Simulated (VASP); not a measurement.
# CsK3 (Fm-3m) in VASP: further runs

Runs on CsK3. Level: PBEsol. Tasks: single point.

Program: VASP 6.6.1. These are calculated values, not measurements. Logs are shortened: lines on timing, memory, paths and dates and some standing lists are left out, and cuts for length are marked.

### Step 1. The cell of the first run

Symmetry: Fm-3m, No. 225, cubic system. The conventional cell has a = 11.382 Å, b = 11.382 Å, c = 11.382 Å, α = 90.00°, β = 90.00°, γ = 90.00°.

### Step 2. Single point, PBEsol

INCAR

```
ALGO = Normal
EDIFF = 1E-7
ENCUT = 520
GGA = PS
ISIF = 2
ISMEAR = 1
LASPH = T
LCHARG = T
LELF = T
LREAL = F
LVHAR = T
LWAVE = F
NBANDS = 26
NELM = 100
PREC = Accurate
SIGMA = 0.15
```

KPOINTS

```
k-points
0
Gamma
  4 4 4
```

POSCAR

```
CsK3
1.0
    0.0000000000      5.6910008009      5.6910008009
    5.6910008009      0.0000000000      5.6910008009
    5.6910008009      5.6910008009      0.0000000000
K Cs
3 1
Direct
    0.2500000000      0.2500000000      0.2500000000
    0.7500000000      0.7500000000      0.7500000000
    0.5000000000      0.5000000000      0.5000000000
    0.0000000000      0.0000000000      0.0000000000
```

Potentials or basis: VASP PAW PBE potentials, release 64 (K_sv, Cs_sv).

Run with:

```sh
$ cat potpaw_PBE.64/K_sv/POTCAR potpaw_PBE.64/Cs_sv/POTCAR > POTCAR
$ mpirun -np 1 vasp_std > vasp.out
```

OUTCAR:

```text
EDIFF = 1E-7
   ENCUT = 520
   GGA = PS
   ISIF = 2
   ISMEAR = 1
   LASPH = T
   LREAL = F
   NELM = 100
   PREC = Accurate

 ion  position               nearest neighbor table
   1  0.250  0.250  0.250-
   2  0.750  0.750  0.750-
   3  0.500  0.500  0.500-
   4  0.000  0.000  0.000-

  LATTYP: Found a face centered cubic cell.
 ALAT       =    11.3820016018

  Lattice vectors:

 A1 = (   0.0000000000,   5.6910008009,   5.6910008009)
 A2 = (   5.6910008009,   0.0000000000,   5.6910008009)
 A3 = (   5.6910008009,   5.6910008009,   0.0000000000)

Analysis of symmetry for initial positions (statically):
=====================================================================
 Subroutine PRICEL returns:
 Original cell was already a primitive cell.

 Routine SETGRP: Setting up the symmetry group for a
 face centered cubic supercell.

 Subroutine GETGRP returns: Found 48 space group operations
 (whereof 48 operations were pure point group operations)
 out of a pool of 48 trial point group operations.

The static configuration has the point symmetry O_h .

Analysis of symmetry for dynamics (positions and initial velocities):
=====================================================================
 Subroutine PRICEL returns:
 Original cell was already a primitive cell.

 Routine SETGRP: Setting up the symmetry group for a
 face centered cubic supercell.

 Subroutine GETGRP returns: Found 48 space group operations
 (whereof 48 operations were pure point group operations)
 out of a pool of 48 trial point group operations.

The dynamic configuration has the point symmetry O_h .

 Subroutine INISYM returns: Found 48 space group operations
 (whereof 48 operations are pure point group operations),
 and found     1 'primitive' translations

----------------------------------------------------------------------------------------

                                     Primitive cell

  volume of cell :     368.6345

  direct lattice vectors                    reciprocal lattice vectors
     0.000000000  5.691000801  5.691000801    -0.087858009  0.087858009  0.087858009
     5.691000801  0.000000000  5.691000801     0.087858009 -0.087858009  0.087858009
     5.691000801  5.691000801  0.000000000     0.087858009  0.087858009 -0.087858009

[... 65 lines left out ...]
   LNONCOLLINEAR =      F non collinear calculations
   LSORBIT =      F    spin-orbit coupling
   LASPH  =      T    aspherical Exc in radial PAW
   ENCUT  =  520.0 eV  38.22 Ry    6.18 a.u.  14.96 14.96 14.96*2*pi/ulx,y,z
   NELM   =    100;   NELMIN=  2; NELMDL= -5     # of ELM steps
   EDIFF  = 0.1E-06   stopping-criterion for ELM
   LREAL  =      F    real-space projection
   EDIFFG = 0.1E-05   stopping-criterion for IOM
   NSW    =      0    number of steps for IOM
   IBRION =     -1    ionic relax: 0-MD 1-quasi-New 2-CG
   NFREE  =      0    steps in history (QN), initial steepest desc. (CG)
   ISIF   =      2    stress and relaxation
   ISYM   =      2    0-nonsym 1-usesym 2-fastsym
   POTIM  = 0.5000    time-step for ionic-motion
   TEBEG  =    0.0;   TEEND  =   0.0 temperature during run
   PSTRESS=    0.0 pullay stress
   NELECT =      36.0000    total number of electrons
   NUPDOWN=      -1.0000    fix difference up-down
   EMIN   =  10.00;   EMAX   =-10.00  energy-range for DOS
   EFERMI =   0.00;   METHOD = LEGACY
   ISMEAR =     1;   SIGMA  =   0.15  broadening in eV -4-tet -1-fermi 0-gaus
   EFERMI_NEDOS =   21; number of points for ismear=-14 and -15
   IALGO  =     38    algorithm
   IMIX   =      4    mixing-type and parameters
     AMIX     =   0.40;   BMIX     =  1.00
     AMIX_MAG =   1.60;   BMIX_MAG =  1.00
  volume/ion in A,a.u.               =      92.16       621.92
  Fermi-wavevector in a.u.,A,eV,Ry     =   0.753894  1.424653  7.732957  0.568356
  Thomas-Fermi vector in A             =   1.851438
   LORBIT       =      0    0 simple, 1 ext, 2 COOP (PROOUT), +10 PAW based schemes
   GGA     = PS    functional components
   LHFCALC =     F    Hartree Fock is set to
   AEXX    =    0.0000 exact exchange contribution
   IVDW    =     0    specifies the selected vdW correction
   LEPSILON=     F    determine dielectric tensor
   LRPA    =     F    only Hartree local field effects (RPA)
 non-spin polarized calculation
 Methfessel and Paxton  Order N= 1 SIGMA  =   0.15
  energy-cutoff  :      520.00
  volume of cell :      368.63
 maximum number of plane-waves:      9964
   NGX = 29   NGY = 29   NGZ = 29

 number of electron      36.0000007 magnetization

 Free energy of the ion-electron system (eV)
  ---------------------------------------------------
  ext. energy  EPLUGINS =         0.00000000
  ---------------------------------------------------
  free energy    TOTEN  =        -4.24339408 eV

  energy without entropy =       -4.24334344  energy(sigma->0) =       -4.24337720

 E-fermi :  -0.1960     XC(G=0):  -5.3995

 val. band max:       -0.2641499410   @ k =  -0.2500   0.2500   0.0000
 cond. band min:      -0.1890700886   @ k =  -0.2500   0.2500   0.0000
 fundamental gap:      0.0750798524
 Fermi energy:        -0.1959905609

 k-point     1 :       0.0000    0.0000    0.0000
  band No.  band energies     occupation
      1     -32.3500      2.00000
      2     -32.3498      2.00000
      3     -32.3059      2.00000
      4     -23.9196      2.00000
      5     -15.8878      2.00000
      6     -15.8878      2.00000
[... 221 lines left out ...]
     25       2.1479     -0.00000
     26       2.6982     -0.00000

------------------------ aborting loop because EDIFF is reached ----------------------------------------

  FORCE on cell =-STRESS in cart. coord.  units (eV):
  Direction    XX          YY          ZZ          XY          YZ          ZX
  --------------------------------------------------------------------------------------
  -------------------------------------------------------------------------------------
  Total       -0.8284499     -0.8284499     -0.8284499      0.0000000     -0.0000000      0.0000000
  in kB       -3.6006500     -3.6006500     -3.6006500      0.0000000     -0.0000000      0.0000000
  external PRESSURE =      -3.6006500 kB  Pullay stress =       0.0000000 kB

 VOLUME and BASIS-vectors are now :
 -----------------------------------------------------------------------------
  energy-cutoff  :      520.00
  volume of cell :      368.63
      direct lattice vectors                 reciprocal lattice vectors
     0.000000000  5.691000801  5.691000801    -0.087858009  0.087858009  0.087858009
     5.691000801  0.000000000  5.691000801     0.087858009 -0.087858009  0.087858009
     5.691000801  5.691000801  0.000000000     0.087858009  0.087858009 -0.087858009

 POSITION                                       TOTAL-FORCE (eV/Angst)
 -----------------------------------------------------------------------------------
      2.84550      2.84550      2.84550        -0.000000     -0.000000      0.000000
      8.53650      8.53650      8.53650         0.000000      0.000000     -0.000000
      5.69100      5.69100      5.69100        -0.000000     -0.000000      0.000000
      0.00000      0.00000      0.00000        -0.000000     -0.000000      0.000000
 -----------------------------------------------------------------------------------
    total drift:                                0.000000     -0.000000     -0.000000

  FREE ENERGIE OF THE ION-ELECTRON SYSTEM (eV)
  ---------------------------------------------------
  free  energy   TOTEN  =        -4.2433940759 eV

  energy  without entropy=       -4.2433434411  energy(sigma->0) =       -4.24337720
```

OSZICAR:

```text
N       E                     dE             d eps       ncg     rms          rms(c)
DAV:   1     0.256938483380E+03    0.25694E+03   -0.14001E+04   424   0.106E+03
DAV:   2     0.228312666960E+02   -0.23411E+03   -0.23020E+03   510   0.276E+02
DAV:   3    -0.319607064644E+01   -0.26027E+02   -0.25959E+02   640   0.709E+01
DAV:   4    -0.419213692753E+01   -0.99607E+00   -0.99440E+00   528   0.156E+01
DAV:   5    -0.424504371680E+01   -0.52907E-01   -0.52886E-01   660   0.278E+00    0.251E+00
DAV:   6    -0.424296091060E+01    0.20828E-02   -0.16687E-02   542   0.672E-01    0.161E+00
DAV:   7    -0.424314717877E+01   -0.18627E-03   -0.19859E-02   530   0.659E-01    0.149E-01
DAV:   8    -0.424334790572E+01   -0.20073E-03   -0.21518E-03   532   0.295E-01    0.632E-02
DAV:   9    -0.424337790747E+01   -0.30002E-04   -0.96176E-05   620   0.397E-02    0.254E-02
DAV:  10    -0.424339622436E+01   -0.18317E-04   -0.55973E-05   508   0.352E-02    0.771E-03
DAV:  11    -0.424339602989E+01    0.19446E-06   -0.18631E-06   552   0.519E-03    0.686E-03
DAV:  12    -0.424339565092E+01    0.37897E-06   -0.16484E-07   428   0.175E-03    0.473E-03
DAV:  13    -0.424339407785E+01    0.15731E-05   -0.39035E-07   442   0.382E-03    0.258E-03
DAV:  14    -0.424339407595E+01    0.19068E-08   -0.56231E-08   250   0.128E-03
   1 F= -.42433941E+01 E0= -.42433772E+01  d E =-.506349E-04
```

stdout:

```text
POSCAR found type information on POSCAR K Cs
 POSCAR found :  2 types and       4 ions
 scaLAPACK will be used
 -----------------------------------------------------------------------------
|                                                                             |
|                                                                             |
|     You enforced a specific xc type in the INCAR file but a different       |
|     I HOPE YOU KNOW WHAT YOU ARE DOING!                                     |
|                                                                             |
 -----------------------------------------------------------------------------

 LDA part: xc-table for (Slater+PW92), standard interpolation
 POSCAR, INCAR and KPOINTS ok, starting setup
 FFT: planning ... GRIDC
 FFT: planning ... GRID_SOFT
 FFT: planning ... GRID
 WAVECAR not read
 entering main loop
```

Wall time 3.8 min (1 thread of AMD EPYC 7R43 (Zen 3), shared host); peak memory 0.43 GiB.

Results:

- Free energy: -4.2434 eV
- Pressure: -0.4 GPa
- Band gap on the k mesh: zero (bands 18 and 19 overlap by 1.34 eV)

Levels at points of the mesh, in eV from the Fermi level:
| k point | band 15 | band 16 | band 17 | band 18 | band 19 | band 20 | band 21 | band 22 |
| --- | --- | --- | --- | --- | --- | --- | --- | --- |
| (0.00, 0.00, 0.00) | -10.51 | -10.51 | -1.88 | 1.02 | 1.02 | 1.02 | 1.36 | 1.36 |
| (0.50, 0.00, 0.00) | -10.51 | -10.51 | -0.90 | -0.88 | 0.87 | 0.87 | 1.35 | 1.35 |
| (0.50, 0.50, 0.00) | -10.51 | -10.51 | -0.62 | -0.56 | 0.16 | 0.50 | 0.70 | 0.70 |

Caveat: the PAW data sets were made with another functional, which shifts forces and pressure a little; spin-orbit coupling is left out, which moves the levels of the heavy elements.

### Step 3. Single point, PBEsol

This run uses another cell than the first one, of 95.57 Å³/atom.

INCAR

```
PREC     = Accurate       # precision mode
ENCUT    = 520            # plane-wave cutoff, eV
EDIFF    = 1E-7           # SCF threshold, eV
ISMEAR   = 1              # smearing method
SIGMA    = 0.15           # smearing width, eV
LREAL    = False          # projectors in reciprocal space
LASPH    = True           # aspherical terms in the spheres
NELM     = 60             # most SCF steps
ALGO     = Normal         # electronic algorithm
ISIF     = 2              # what is computed and relaxed
LWAVE    = False          # write WAVECAR
LCHARG   = False          # write CHGCAR
GGA      = PS             # functional
NBANDS   = 26             # bands
```

KPOINTS

```
Automatic mesh
0
Gamma
  4 4 4
```

POSCAR

```
CsK3
1.0
    0.0000000000      5.7604100903      5.7604100903
    5.7604100903      0.0000000000      5.7604100903
    5.7604100903      5.7604100903      0.0000000000
K Cs
3 1
Direct
    0.2500000000      0.2500000000      0.2500000000
    0.7500000000      0.7500000000      0.7500000000
    0.5000000000      0.5000000000      0.5000000000
    0.0000000000      0.0000000000      0.0000000000
```

Potentials or basis: VASP PAW PBE potentials, release 64 (K_sv, Cs_sv).

Run with:

```sh
$ cat potpaw_PBE.64/K_sv/POTCAR potpaw_PBE.64/Cs_sv/POTCAR > POTCAR
$ mpirun -np 1 vasp_std > vasp.out
```

It took 3.8 min on 1 thread of AMD EPYC 7R43 (Zen 3), shared host; peak memory 0.53 GiB.

Results (log left out):

```
Free energy            : -4.2109 eV
Pressure               : -0.4 GPa
Band gap on the k mesh : zero (bands 18 and 19 overlap by 1.33 eV)
```

Levels at points of the mesh, in eV from the Fermi level:
```tsv
k point	band 16	band 17	band 18	band 19	band 20	band 21
(0.00, 0.00, 0.00)	-10.53	-1.83	1.02	1.02	1.02	1.37
(0.50, 0.00, 0.00)	-10.53	-0.88	-0.87	0.87	0.87	1.33
(0.50, 0.50, 0.00)	-10.53	-0.61	-0.55	0.17	0.50	0.68
```

Caveat: the PAW data sets were made with another functional, which shifts forces and pressure a little; spin-orbit coupling is left out, which moves the levels of the heavy elements.

The gap in the log of VASP goes by the Fermi energy; the results here count the filled bands.